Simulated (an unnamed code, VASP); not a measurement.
## MnH2O2 (Pyrochroite): VASP beside the unnamed code

Aim: how closely do two programs agree when they are given the same cell, functional and k mesh? The cell is taken from a series of runs on this material, whose earlier steps may have relaxed, scaled, displaced or heated it; both programs get it as it stands.

Program: the unnamed code. Level of theory: plane waves, with VASP 6.6.1 beside it; LDA, DFT+U. Results are calculated unless marked as measured.

**1. Starting point**

Symmetry: P-3m1, No. 164, trigonal system. Conventional cell: a = 3.250 Å, b = 3.250 Å, c = 4.480 Å, α = 90.00°, β = 90.00°, γ = 120.00°. Nearest to Mn lie 6 O at 2.13 Å. H has 1 O at 0.99 Å nearest. Nearest to O lie 1 H at 0.99 Å and 3 Mn at 2.13 Å. Farther neighbours and most contacts between anions are not listed.

**2. The unnamed code: relaxation of cell and atoms, LDA, DFT+U**

The unnamed code runs on its default PAW (the set named soft_2) files.

The relaxed volume is the usual yardstick between codes: in a stiff, nearly cubic crystal its relative difference is about their pressure difference at one cell divided by the bulk modulus.

Contents of input.yaml:

```yaml
crystal:
  lattice:
    - [3.25, 0.0, 0.0]
    - [-1.625, 2.8145825623, 0.0]
    - [0.0, 0.0, 4.48]
  atoms:
    - { symbol: Mn, position: [0.0, 0.0, 0.0], spin: 4.0 }
    - { symbol: H, position: [0.3333333333, 0.6666666667, 0.446] }
    - { symbol: H, position: [0.6666666667, 0.3333333333, 0.554] }
    - { symbol: O, position: [0.3333333333, 0.6666666667, 0.226] }
    - { symbol: O, position: [0.6666666667, 0.3333333333, 0.774] }
kpoints:
  mp_grid: { grid: [9, 9, 6] }
hamiltonian:
  xc: lda
  hubbard: { sites: [{ species: Mn, l: d, u_eff: 3.9 }] }
scf:
  occupations: { method: gaussian, width: 0.02 }
output:
  forces: true
  stress: true
  eigenvalues: true
  populations: true
magnetization:
  spin_polarized: true
relax:
  adjacent_minimum: "off"
  f_tol: 0.005
  max_steps: 60
  cell: { stress_tol: 0.03 }
```

Launch:

```bash
$ dft run input.yaml --threads 8 --pin off --max-ram 16384MiB --backend cpu --events-out ev --progress --plain --runs-dir out
```

Numbers of over 12 decimals in the logs are rounded to 6 here.

What it wrote:

```text
Mn: projections on atomic orbitals take those of the free atom [Ne] 3s2 3p6 3d5 4s2, of charge +0.00 (hamiltonian.pseudopotentials.projection_atoms); the dataset's partial waves leave at most 9.0e-7 of an orbital's norm unspanned inside its sphere
H: projections on atomic orbitals take those of the free atom 1s1, of charge +0.00 (hamiltonian.pseudopotentials.projection_atoms); the dataset's partial waves leave at most 1.2e-11 of an orbital's norm unspanned inside its sphere
O: projections on atomic orbitals take those of the free atom [He] 2s2 2p4, of charge +0.00 (hamiltonian.pseudopotentials.projection_atoms); the dataset's partial waves leave at most 1.9e-8 of an orbital's norm unspanned inside its sphere
Engine: dft, aarch64-unknown-linux-gnu
Pseudopotentials: kind: paw
Pseudopotential: Mn, paw, valence charge 15, recommended cutoff 420 eV (normal), Mn.paw
Pseudopotential: H, paw, valence charge 1, recommended cutoff 420 eV (normal), H.paw
Pseudopotential: O, paw, valence charge 6, recommended cutoff 420 eV (normal), O.paw
Functional definition: SPW92
  exchange = slater_x
  correlation = pw_c
Crystal: 5 atoms, lattice volume = 40.980 Å³
Basis set: ecut = 420 eV, 795 PW (Γ)
Bands: 22, of which v1, the nominal top of the filled ones, is band 15 counted from 1 (14 counted from 0)
Symmetry: 12 space group operations
Space group: P-3m1 (ITA 164), of the structure as read, at distance tolerance 3.4e-5 Å
Magnetic group: BNS 164.85 (UNI 1315), of the structure as read, at distance tolerance 3.4e-5 Å
k-points: 62 of 486
Non-local potential: Mn, projectors of the file, l = 0: 3, l = 1: 2, l = 2: 3, l = 3: 1
Non-local potential: H, projectors of the file, l = 0: 2, l = 1: 1
Non-local potential: O, projectors of the file, l = 0: 2, l = 1: 2, l = 2: 1
PAW form: soft (Blöchl's): semilocal exchange-correlation on the pseudo side does not see the compensation charge
PAW frozen core: Mn, regenerated for the run's functional, and the local potential with it (the file was generated under x = pbe(κ = 0.804, μ = 0.219515), c = pbe(β = 0.066725))
PAW frozen core: O, regenerated for the run's functional, and the local potential with it (the file was generated under x = pbe(κ = 0.804, μ = 0.219515), c = pbe(β = 0.066725))
PAW one-centre angular grid: Mn, 590 points (default); XC on 64 Gauss nodes
PAW one-centre angular grid: H, 110 points (default); XC on 64 Gauss nodes
PAW one-centre angular grid: O, 110 points (default); XC on 64 Gauss nodes
Initial density: superposition of atomic densities (chi_scale 0.1, normalization cell, long waves kept (reshape's long-wave potential 0.10 eV rms))
Starting moments: Σ|m| = 4 μB on 1 of 5 sites
Initial wavefunctions: pseudopotential atomic-orbital guess
Functional: x = slater, c = lda
SCF iter   1: F=—  HF=-4988.324597 eV  |F-HF|=—  |Δ(HF+E_count)|=         —  Δρ=1.89e-1 (↑1.49e-1 ↓1.89e-1)  dr2=5.10e1  dr2_m=2.93e-1  M=3.247 μB ∫|m|=3.247 μB  β_m=0.30  ethr=3.10e-3  ⟨swp⟩=5.0  Hψ=11180  notcnv=0
preconditioner: auto → none  [metal: Δε(μ)=0.005 eV  Ē_g=14.229 eV  σ=0.020 eV  W_gap=0.14  n_scr=8 (ndim 8)  ℏωp=26.6 eV  f_vac=0.000  D(μ)=6.73/eV (n_scr^D=108)  sad-step TF]
SCF iter   2: F=—  HF=-4983.345725 eV  |F-HF|=—  |Δ(HF+E_count)|=    4.98e0  Δρ=9.36e-2 (↑9.36e-2 ↓6.90e-2)  dr2=4.65e0  dr2_m=1.81e0  M=5.000 μB ∫|m|=5.000 μB  β_m=1.00  ethr=3.10e-3  ⟨swp⟩=3.3  Hψ=6935  notcnv=0  defer=321
SCF iter   3: F=—  HF=-4982.000491 eV  |F-HF|=—  |Δ(HF+E_count)|=    1.35e0  Δρ=2.30e-2 (↑2.30e-2 ↓1.84e-2)  dr2=6.43e-1  dr2_m=7.16e-3  M=5.000 μB ∫|m|=5.000 μB  β_m=1.00  ethr=3.10e-3  ⟨swp⟩=2.5  Hψ=5691  notcnv=0  defer=291
SCF iter   4: F=—  HF=-4982.074020 eV  |F-HF|=—  |Δ(HF+E_count)|=   7.35e-2  Δρ=1.48e-2 (↑1.48e-2 ↓1.21e-2)  dr2=1.39e-1  dr2_m=3.52e-3  M=5.000 μB ∫|m|=5.000 μB  β_m=0.30  ethr=2.22e-3  ⟨swp⟩=2.7  Hψ=4930  notcnv=0  defer=236
Mixer restart at iter 4: flushing history
spin-set hold released at iteration 4 (site moments contracting): the magnetisation degrees of freedom join the quasi-Newton model from the next iteration; the mixer history was flushed
SCF iter   5: F=—  HF=-4982.178257 eV  |F-HF|=—  |Δ(HF+E_count)|=   1.04e-1  Δρ=9.15e-3 (↑9.15e-3 ↓8.49e-3)  dr2=4.28e-2  dr2_m=2.93e-3  M=5.000 μB ∫|m|=5.000 μB  β_m=0.59  ethr=4.80e-4  ⟨swp⟩=3.0  Hψ=4382  notcnv=0  defer=236
SCF iter   6: F=—  HF=-4982.341401 eV  |F-HF|=—  |Δ(HF+E_count)|=   1.63e-1  Δρ=9.31e-3 (↑9.31e-3 ↓6.22e-3)  dr2=6.93e-2  dr2_m=2.66e-3  M=5.000 μB ∫|m|=5.000 μB  β_m=0.50  ethr=1.48e-4  ⟨swp⟩=2.8  Hψ=5695  notcnv=0  defer=236
SCF iter   7: F=—  HF=-4982.325854 eV  |F-HF|=—  |Δ(HF+E_count)|=   1.55e-2  Δρ=1.58e-3 (↑6.37e-4 ↓1.58e-3)  dr2=7.96e-4  dr2_m=3.44e-4  M=5.000 μB ∫|m|=5.000 μB  β_m=0.63  ethr=1.48e-4  ⟨swp⟩=2.8  Hψ=5363  notcnv=0  defer=236
[...]
SCF iter   6: F=-4982.383031 eV  HF=-4982.383031 eV  |F-HF|=1.36e-11  |Δ(HF+E_count)|=  1.29e-10  Δρ=1.54e-7 (↑1.54e-7 ↓7.33e-8)  dr2=1.79e-11  dr2_m=2.03e-12  M=5.000 μB ∫|m|=5.000 μB  ethr=1.00e-12  ⟨swp⟩=3.6  Hψ=11356  notcnv=0
SCF 7 converged in 6 iterations: F = -4982.383031 eV  dr2 = 1.79e-11
relax step   7: F+E_penalty+E_count = -4982.38303078 eV  Δ(F+E_penalty+E_count) = -3.274e-3 eV  max|allowed force component| = 1.230e-3 eV/Å  Δτ_max = 0.0000 Å  P = +0.107 GPa  Ω = 41.408 Å³  stress off target by 2.23e-1 GPa  SCF on the basis re-selected at this cell (its energy is not comparable with the rows above)  (6 SCF iters)
[...]
relax step   8: F+E_penalty+E_count = -4982.38291259 eV  Δ(F+E_penalty+E_count) = +1.182e-4 eV  max|allowed force component| = 2.545e-3 eV/Å  Δτ_max = 0.0017 Å  P = +0.008 GPa  Ω = 41.431 Å³  energy of the carried Pulay correction = -2.193e-4 eV  (4 SCF iters, dr2 threshold 1.25e-7 eV, accepted)
[...]
relax step   9: F+E_penalty+E_count = -4982.38318173 eV  Δ(F+E_penalty+E_count) = -2.691e-4 eV  max|allowed force component| = 2.567e-3 eV/Å  Δτ_max = 0.0000 Å  P = +0.010 GPa  Ω = 41.431 Å³  stress off target by 2.18e-2 GPa  SCF on the basis re-selected at this cell (its energy is not comparable with the rows above)  (5 SCF iters)
basis re-selected at this cell: Δ(F+E_penalty+E_count) = -2.691e-4 eV, ΔP = +0.003 GPa vs the last step (what re-selecting the basis moved, of the pressure what is left beyond the Pulay correction that the steps carried, after the strain that the cell walked since its last selection, with what the two solves' SCF thresholds leave and, on support functions, any second-order correction that the steps lacked; it is no m [...]
SCF converged after 5 iterations
Magnetization: 5.0000 μB (17.0000 up, 12.0000 down)
Absolute magnetization: 5.0000 μB (∫|ρ↑−ρ↓|, with the PAW one-centre terms)
Spin contamination: 0.0039 ħ² per cell (⟨S²⟩ above its minimum at these occupations)
Per-site moments (μB) at R_I (Å): [(4.220278, 0.896520), (0.0035539, 0.404272), (0.0035539, 0.404272), (0.033962, 0.404272), (0.033962, 0.404272)]
Free energy (F): -4982.383182 eV
Harris-Foulkes:  -4982.383182 eV  (|F-HF|=9.09e-13)
Internal energy: -4982.383182 eV  (E = F + TS)
E sigma→0 (E₀):  -4982.383182 eV
Fermi energy:    7.972541 eV
--- Per-component energies (eV) ---
  E_band       = -375.056994
  E_kinetic    = 674.713244
  E_local      = -3260.460033  (includes V_loc(G=0)·N_el)
  E_nonlocal   = 362.942017
  E_hartree    = 1295.720789
  E_xc         = -271.111508
  E_vxc        = -349.073330  (∫ρ·V_xc dr)
  E_hubbard    = 0.500562  (on-site DFT+U / exact-exchange correction)
  E_vhub       = -9.207523  (the Hubbard potential's part of the band-sum identity)
  E_paw        = -1546.081822  (= ΣΔE_a)
  E_vpaw       = -385.415812  (= ΣTr[D̂ρ^β])
  E_aug_tail   = 0.002749  (compensation charges beyond the density's cutoff)
  E_ewald      = -2239.186975
  E_core_change = 0.577796  (= ΣΔE_core)
  E_smearing   = -0.000000  (= −TS)
  E_closure    = 0.000000  (closes the sum)
  Σ components = -4982.383182   (vs F -4982.383182, Δ=0.00e0)
--- Forces (eV/Å), atoms counted from 1 ---
  atom   1  Mn    -0.00000000     0.00000000     0.00000000
  atom   2  H     -0.00000000    -0.00000000     0.00162107
  atom   3  H      0.00000000     0.00000000    -0.00162107
  atom   4  O      0.00000000    -0.00000000    -0.00256728
  atom   5  O     -0.00000000     0.00000000     0.00256728
  max |Σ_I F_I| component: 8.67e-19 eV/Å
--- Stress (GPa, compression-positive) ---
        0.021827       0.000000      -0.000000
        0.000000       0.021827       0.000000
       -0.000000       0.000000      -0.012409
  P = ⅓ Tr σ = 0.0104 GPa (0.104 kbar)
--- Band table (eV; the first three rows and the last of 124) ---
  k-point 0 ↑: bands = [... 11 lower, 3.7601, 4.0688, 4.7276, 4.7276, 6.9281, 6.9281, 8.7316, 12.1857, ... 3 higher]
  k-point 1 ↑: bands = [... 11 lower, 3.7516, 4.0492, 4.6484, 4.6484, 7.0046, 7.0046, 9.1408, 12.3770, ... 3 higher]
  k-point 2 ↑: bands = [... 11 lower, 3.7367, 4.0116, 4.4991, 4.4991, 7.1465, 7.1465, 10.1053, 12.5798, ... 3 higher]
  k-point 61 ↓: bands = [... 11 lower, 3.6389, 11.7638, 11.8001, 11.8001, 12.7347, 12.7347, 15.1101, 15.1101, ... 3 higher]
Occupation matrices written to <dir>
--- Relaxed structure (7 steps of the walk, 6 accepted, 2 SCFs on fresh bases) ---
  F+E_penalty+E_count = -4982.38318173 eV   max|allowed force component| = 2.567e-3 eV/Å   (the final SCF, on the basis selected at the relaxed cell)
  cell:  # Å, volume = 41.4309 Å³
    - [3.279702, 0.0, 0]
    - [-1.639851, 2.840305, 0]
    - [0, 0, 4.447588]
  atoms:
    - { symbol: Mn, position: [0, 0, -1.361302950944411e-19] }
    - { symbol: H, position: [0.333333, 0.666667, 0.460221] }
    - { symbol: H, position: [0.666667, 0.333333, 0.539779] }
    - { symbol: O, position: [0.333333, 0.666667, 0.239865] }
    - { symbol: O, position: [0.666667, 0.333333, 0.760135] }
--- Löwdin populations: 5 sites ---
  site symbol       q [e]    m [muB]
     0     Mn     13.7054     4.7375
     1      H      0.6469     0.0070
     2      H      0.6469     0.0070
     3      O      6.9015     0.1109
     4      O      6.9015     0.1109
  spilling = 0.006824 (of n_electrons = 29.000000)
```

Elapsed: 7.9 s, on 8 threads of Arm Neoverse V2, shared host; peak memory 0.48 GiB.

In the SCF lines HF is the Harris–Foulkes energy and dr2 the Hartree energy of the density residual, in eV; the loop may stop once dr2 is under the threshold and the program's other checks hold. Hψ counts applications of the Hamiltonian.

(Continued in part 2 of 2.)

[Lines on the potential files, build, host, timing and source positions are cut from VASP's logs without a mark.]

[Logs are printed without paths, hosts, clocks, repeated set-up lines and the standing remarks that a program may print on its own settings, such as how far it seeks lower states.]

[Hosts, paths, dates, database ids (printed as entryN), source tags and the programs' standing remarks are cut or masked in the printed files.]

[VASP runs that did not converge can be left out without a line of their own.]
